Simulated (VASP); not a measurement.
# RbMnSe2 (I-4m2) in VASP: further runs, part 2 of 2

VASP 6.6.1. Earlier steps stand in the parts before.

## Step 3: Single point, PBEsol (23.11 Å³/atom)

This run uses another cell than the first one, of 23.11 Å³/atom.

INCAR

```
SYSTEM = RbMnSe2
ALGO = Normal
EDIFF = 1E-7
ENCUT = 520
GGA = PS
ISIF = 2
ISMEAR = -1
LASPH = .True.
LCHARG = .False.
LREAL = .False.
LWAVE = .False.
NBANDS = 25
NELM = 80
PREC = Accurate
SIGMA = 0.05
```

KPOINTS

```
k-points
0
Gamma
  10 10 10
  0 0 0
```

POSCAR

```
RbMnSe2
1.0
   -1.8768626493      1.8768626493      6.5604922096
    1.8768626493     -1.8768626493      6.5604922096
    1.8768626493      1.8768626493     -6.5604922096
Rb Mn Se
1 1 2
Direct
    0.0000000000      0.0000000000      0.0000000000
    0.2500000000      0.7500000000      0.5000000000
    0.6525790000      0.6525790000      0.0000000000
    0.3474210000      0.3474210000      0.0000000000
```

Potentials or basis: VASP PAW PBE potentials, release 64 (Rb_sv, Mn_pv, Se).

Started as:

```bash
cat potpaw_PBE.64/Rb_sv/POTCAR potpaw_PBE.64/Mn_pv/POTCAR potpaw_PBE.64/Se/POTCAR > POTCAR
mpirun -np 1 vasp_std > vasp.out
```

OUTCAR:

```text
SYSTEM = RbMnSe2
   EDIFF = 1E-7
   ENCUT = 520
   GGA = PS
   ISIF = 2
   ISMEAR = -1
   LASPH = .True.
   LREAL = .False.
   NELM = 80
   PREC = Accurate

 ion  position               nearest neighbor table
   1  0.000  0.000  0.000-   3 3.32   4 3.32   3 3.32   4 3.32   3 3.32   4 3.32   4 3.32   3 3.32
                             2 3.78   2 3.78   2 3.78   2 3.78
   2  0.250  0.750  0.500-   4 2.27   3 2.27   4 2.27   3 2.27   1 3.78   1 3.78   1 3.78   1 3.78

   3  0.653  0.653  0.000-   2 2.27   2 2.27   1 3.32   1 3.32   1 3.32   1 3.32
   4  0.347  0.347  0.000-   2 2.27   2 2.27   1 3.32   1 3.32   1 3.32   1 3.32

  LATTYP: Found a body centered tetragonal cell.
 ALAT       =     3.7537252986
 C/A-ratio  =     3.4954567464

  Lattice vectors:

 A1 = (  -1.8768626493,   1.8768626493,   6.5604922096)
 A2 = (   1.8768626493,  -1.8768626493,   6.5604922096)
 A3 = (   1.8768626493,   1.8768626493,  -6.5604922096)

Analysis of symmetry for initial positions (statically):
=====================================================================
 Subroutine PRICEL returns:
 Original cell was already a primitive cell.

 Routine SETGRP: Setting up the symmetry group for a
 body centered tetragonal supercell.

 Subroutine GETGRP returns: Found  8 space group operations
 (whereof  8 operations were pure point group operations)
 out of a pool of 16 trial point group operations.

The static configuration has the point symmetry D_2d.

Analysis of symmetry for dynamics (positions and initial velocities):
=====================================================================
 Subroutine PRICEL returns:
 Original cell was already a primitive cell.

 Routine SETGRP: Setting up the symmetry group for a
 body centered tetragonal supercell.

 Subroutine GETGRP returns: Found  8 space group operations
 (whereof  8 operations were pure point group operations)
 out of a pool of 16 trial point group operations.

The dynamic configuration has the point symmetry D_2d.

 Subroutine INISYM returns: Found  8 space group operations
 (whereof  8 operations are pure point group operations),
 and found     1 'primitive' translations

----------------------------------------------------------------------------------------

                                     Primitive cell

  volume of cell :      92.4403

  direct lattice vectors                    reciprocal lattice vectors
    -1.876862649  1.876862649  6.560492210     0.000000000  0.266402019  0.076213794
     1.876862649 -1.876862649  6.560492210     0.266402019  0.000000000  0.076213794
     1.876862649  1.876862649 -6.560492210     0.266402019  0.266402019  0.000000000

  length of vectors
     7.077095791  7.077095791  7.077095791     0.277089477  0.277089477  0.376749349

  position of ions in fractional coordinates (direct lattice)
     0.000000000  0.000000000  0.000000000
     0.250000000  0.750000000  0.500000000
     0.652579000  0.652579000  0.000000000
     0.347421000  0.347421000  0.000000000

  ion indices of the primitive-cell ions
   primitive index   ion index
                 1           1
                 2           2
                 3           3
                 4           4

----------------------------------------------------------------------------------------

[... 25 lines left out ...]
            Coordinates               Weight
  0.000000  0.000000  0.000000      1.000000
  0.100000 -0.000000  0.000000      8.000000
  0.200000 -0.000000  0.000000      8.000000
  0.300000  0.000000  0.000000      8.000000
  0.400000 -0.000000  0.000000      8.000000
  0.500000  0.000000 -0.000000      4.000000
[... 16 lines left out ...]
  0.300000  0.300000  0.000000      8.000000
  0.400000  0.300000  0.000000     16.000000
 [... further k-points ...]
   k-points           NKPTS =    102   k-points in BZ     NKDIM =    102   number of bands    NBANDS=     25
   number of dos      NEDOS =    301   number of ions     NIONS =      4
   total plane-waves  NPLWV = 157464
   dimension x,y,z NGX =    54 NGY =   54 NGZ =   54
   dimension x,y,z NGXF=   108 NGYF=  108 NGZF=  108
   ions per type =               1   1   2
   NGX,Y,Z   is equivalent  to a cutoff of  12.68, 12.68, 12.68 a.u.
   NGXF,Y,Z  is equivalent  to a cutoff of  25.37, 25.37, 25.37 a.u.
 SYSTEM =  RbMnSe2
   PREC   = accura    normal or accurate (medium, high low for compatibility)
   ISTART =      0    job   : 0-new  1-cont  2-samecut
   ICHARG =      2    charge: 1-file 2-atom 10-const
   ISPIN  =      1    spin polarized calculation?
   LNONCOLLINEAR =      F non collinear calculations
   LSORBIT =      F    spin-orbit coupling
   LASPH  =      T    aspherical Exc in radial PAW
   ENCUT  =  520.0 eV  38.22 Ry    6.18 a.u.  13.16 13.16 13.16*2*pi/ulx,y,z
   NELM   =     80;   NELMIN=  2; NELMDL= -5     # of ELM steps
   EDIFF  = 0.1E-06   stopping-criterion for ELM
   LREAL  =      F    real-space projection
   EDIFFG = 0.1E-05   stopping-criterion for IOM
   NSW    =      0    number of steps for IOM
   IBRION =     -1    ionic relax: 0-MD 1-quasi-New 2-CG
   NFREE  =      0    steps in history (QN), initial steepest desc. (CG)
   ISIF   =      2    stress and relaxation
   ISYM   =      2    0-nonsym 1-usesym 2-fastsym
   POTIM  = 0.5000    time-step for ionic-motion
   TEBEG  =    0.0;   TEEND  =   0.0 temperature during run
   PSTRESS=    0.0 pullay stress
   NELECT =      34.0000    total number of electrons
   NUPDOWN=      -1.0000    fix difference up-down
   EMIN   =  10.00;   EMAX   =-10.00  energy-range for DOS
   EFERMI =   0.00;   METHOD = LEGACY
   ISMEAR =    -1;   SIGMA  =   0.05  broadening in eV -4-tet -1-fermi 0-gaus
   EFERMI_NEDOS =   21; number of points for ismear=-14 and -15
   IALGO  =     38    algorithm
   IMIX   =      4    mixing-type and parameters
     AMIX     =   0.40;   BMIX     =  1.00
     AMIX_MAG =   1.60;   BMIX_MAG =  1.00
  volume/ion in A,a.u.               =      23.11       155.95
  Fermi-wavevector in a.u.,A,eV,Ry     =   1.172953  2.216560 18.719156  1.375819
  Thomas-Fermi vector in A             =   2.309374
   LORBIT       =      0    0 simple, 1 ext, 2 COOP (PROOUT), +10 PAW based schemes
   GGA     = PS    functional components
   LHFCALC =     F    Hartree Fock is set to
   AEXX    =    0.0000 exact exchange contribution
   IVDW    =     0    specifies the selected vdW correction
   LEPSILON=     F    determine dielectric tensor
   LRPA    =     F    only Hartree local field effects (RPA)
 non-spin polarized calculation
  energy-cutoff  :      520.00
  volume of cell :       92.44
 maximum number of plane-waves:      2508
 NGX is ok and might be reduce to    54
   NGX = 27   NGY = 27   NGZ = 27

 number of electron      33.9999993 magnetization

 Free energy of the ion-electron system (eV)
  ---------------------------------------------------
  ext. energy  EPLUGINS =         0.00000000
  ---------------------------------------------------
  free energy    TOTEN  =       -20.18125511 eV

  energy without entropy =      -20.14056136  energy(sigma->0) =      -20.16090823

 E-fermi :   3.8655     XC(G=0):  -9.8397

 val. band max:        3.8641805295   @ k =  -0.2000  -0.4000   0.1000
 cond. band min:       3.8705060252   @ k =   0.3000   0.1000   0.0000
 fundamental gap:      0.0063254957
 Fermi energy:         3.8655342676

 k-point     1 :       0.0000    0.0000    0.0000
  band No.  band energies     occupation
      1     -43.9716      2.00000
      2     -43.9716      2.00000
      3     -43.7506      2.00000
      4     -23.2340      2.00000
      5     -10.0650      2.00000
      6      -9.4947      2.00000
[... 661 lines left out ...]
     24      10.2817      0.00000
     25      10.7495      0.00000

 [... further k-points ...]

------------------------ aborting loop because EDIFF is reached ----------------------------------------

  FORCE on cell =-STRESS in cart. coord.  units (eV):
  Direction    XX          YY          ZZ          XY          YZ          ZX
  --------------------------------------------------------------------------------------
  -------------------------------------------------------------------------------------
  Total        1.3758792      1.3758792      0.5271548      0.0000000      0.0000000      0.0000000
  in kB       23.8467658     23.8467658      9.1366581      0.0000000      0.0000000      0.0000000
  external PRESSURE =      18.9433966 kB  Pullay stress =       0.0000000 kB

 VOLUME and BASIS-vectors are now :
 -----------------------------------------------------------------------------
  energy-cutoff  :      520.00
  volume of cell :       92.44
      direct lattice vectors                 reciprocal lattice vectors
    -1.876862649  1.876862649  6.560492210     0.000000000  0.266402019  0.076213794
     1.876862649 -1.876862649  6.560492210     0.266402019  0.000000000  0.076213794
     1.876862649  1.876862649 -6.560492210     0.266402019  0.266402019  0.000000000

 POSITION                                       TOTAL-FORCE (eV/Angst)
 -----------------------------------------------------------------------------------
      0.00000      0.00000      0.00000         0.000000     -0.000000     -0.000000
      1.87686     -0.00000      3.28025         0.000000     -0.000000     -0.000000
      0.00000      0.00000      8.56248        -0.000000      0.000000      0.740673
      0.00000      0.00000      4.55851        -0.000000      0.000000     -0.740673
 -----------------------------------------------------------------------------------
    total drift:                               -0.000000      0.000000      0.000000

  FREE ENERGIE OF THE ION-ELECTRON SYSTEM (eV)
  ---------------------------------------------------
  free  energy   TOTEN  =       -20.1812551063 eV

  energy  without entropy=      -20.1405613636  energy(sigma->0) =      -20.16090823
```

Wall time 5.5 min (1 thread of Intel Xeon 6975P-C (Granite Rapids), shared host); peak memory 0.56 GiB.

Results:

* Free energy: -20.1813 eV
* Pressure: 1.9 GPa
* Largest force: 0.741 eV/Å
* Band gap on the k mesh: zero (bands 17 and 18 overlap by 0.77 eV)

Forces in eV/Å, atoms in the order of the input:
```
Rb   0.000  0.000  0.000
Mn   0.000  0.000  0.000
Se   0.000  0.000  0.741
Se   0.000  0.000 -0.741
```

Levels at points of the mesh, in eV from the Fermi level:
```tsv
k point	band 14	band 15	band 16	band 17	band 18	band 19	band 20	band 21
(0.00, 0.00, 0.00)	-1.69	-1.69	-0.69	-0.56	1.80	2.06	2.06	3.13
(0.50, 0.00, 0.00)	-2.58	-2.16	-0.61	0.35	0.63	0.91	1.34	3.64
(0.50, 0.50, 0.00)	-2.43	-2.29	-0.93	-0.77	-0.35	-0.30	0.30	3.93
(0.50, 0.50, 0.50)	-1.61	-1.61	-0.69	-0.25	0.20	2.00	2.00	3.35
```

Caveat: the PAW data sets were made with another functional, which shifts forces and pressure a little; the run has no spin polarisation; semilocal functionals often make such compounds metallic where correlation or magnetic order opens a gap, which also shifts bond lengths. Spin polarisation is off, so any magnetic state and its effect on volume and gap are missing.

## Step 4: Single point, PBEsol (24.55 Å³/atom)

This run uses another cell than the first one, of 24.55 Å³/atom.

INCAR

```
ALGO = Normal ; EDIFF = 1E-6
ENCUT = 520 ; GGA = PS
ISIF = 2 ; ISMEAR = -1
LASPH = T ; LCHARG = T
LELF = T ; LREAL = F
LVHAR = T ; LWAVE = F
NBANDS = 25 ; NELM = 80
PREC = Accurate ; SIGMA = 0.05
```

KPOINTS

```
k-points
0
Gamma
  10 10 10
```

POSCAR

```
RbMnSe2
1.0
   -1.9151765020      1.9151765020      6.6944166246
    1.9151765020     -1.9151765020      6.6944166246
    1.9151765020      1.9151765020     -6.6944166246
Rb Mn Se
1 1 2
Direct
    0.0000000000      0.0000000000      0.0000000000
    0.2500000000      0.7500000000      0.5000000000
    0.6525790000      0.6525790000      0.0000000000
    0.3474210000      0.3474210000      0.0000000000
```

Started as:

```bash
cat potpaw_PBE.64/Rb_sv/POTCAR potpaw_PBE.64/Mn_pv/POTCAR potpaw_PBE.64/Se/POTCAR > POTCAR
mpirun -np 1 vasp_std > vasp.out
```

It took 5.6 min on 1 thread of Intel Xeon 6975P-C (Granite Rapids), shared host; peak memory 0.57 GiB.

Results (log left out):

* Free energy: -20.1803 eV
* Pressure: -1.8 GPa
* Largest force: 1.065 eV/Å
* Band gap on the k mesh: zero (bands 17 and 18 overlap by 0.72 eV)

Forces in eV/Å, atoms in the order of the input:
```
Rb   0.000  0.000  0.000
Mn   0.000  0.000  0.000
Se   0.000  0.000  1.065
Se   0.000  0.000 -1.065
```

Stress tensor (GPa, compression positive):
```
-1.31  0.00  0.00
 0.00 -1.31  0.00
 0.00  0.00 -2.67
```

Levels at points of the mesh, in eV from the Fermi level:
```csv
k point,band 15,band 16,band 17,band 18,band 19,band 20
"(0.00, 0.00, 0.00)",-1.61,-0.64,-0.50,1.65,1.88,1.88
"(0.50, 0.00, 0.00)",-2.02,-0.57,0.33,0.56,0.84,1.23
"(0.50, 0.50, 0.00)",-2.22,-0.82,-0.69,-0.32,-0.28,0.28
"(0.50, 0.50, 0.50)",-1.55,-0.64,-0.24,0.26,1.84,1.84
```

Caveat: the PAW data sets were made with another functional, which shifts forces and pressure a little; the run has no spin polarisation; semilocal functionals often make such compounds metallic where correlation or magnetic order opens a gap, which also shifts bond lengths.

## Step 5: Overview

| cell | gap on the mesh (eV) | pressure (GPa) | largest force (eV/Å) |
| --- | --- | --- | --- |
| a = 6.833 Å, angles 149.2, 149.2, 44.1°, 4 atoms | none | 11.0 | 0.01 |
| a = 7.077 Å, angles 149.2, 149.2, 44.1°, 4 atoms | none | 1.9 | 0.74 |
| a = 7.222 Å, angles 149.2, 149.2, 44.1°, 4 atoms | none | -1.8 | 1.07 |

Alike in all rows: task single point; level PBEsol; potentials or basis VASP PAW PBE potentials, release 64 (Rb_sv, Mn_pv, Se); no spin polarisation; k mesh 10 × 10 × 10; cutoff (eV) 520; smearing fermi-dirac 0.05 eV.

Caveats: the PAW data sets were made with another functional, which shifts forces and pressure a little; the run has no spin polarisation; semilocal functionals often make such compounds metallic where correlation or magnetic order opens a gap, which also shifts bond lengths; the cell stands under pressure (at least some runs).

Absolute energies hang on the potentials; compare differences alone.
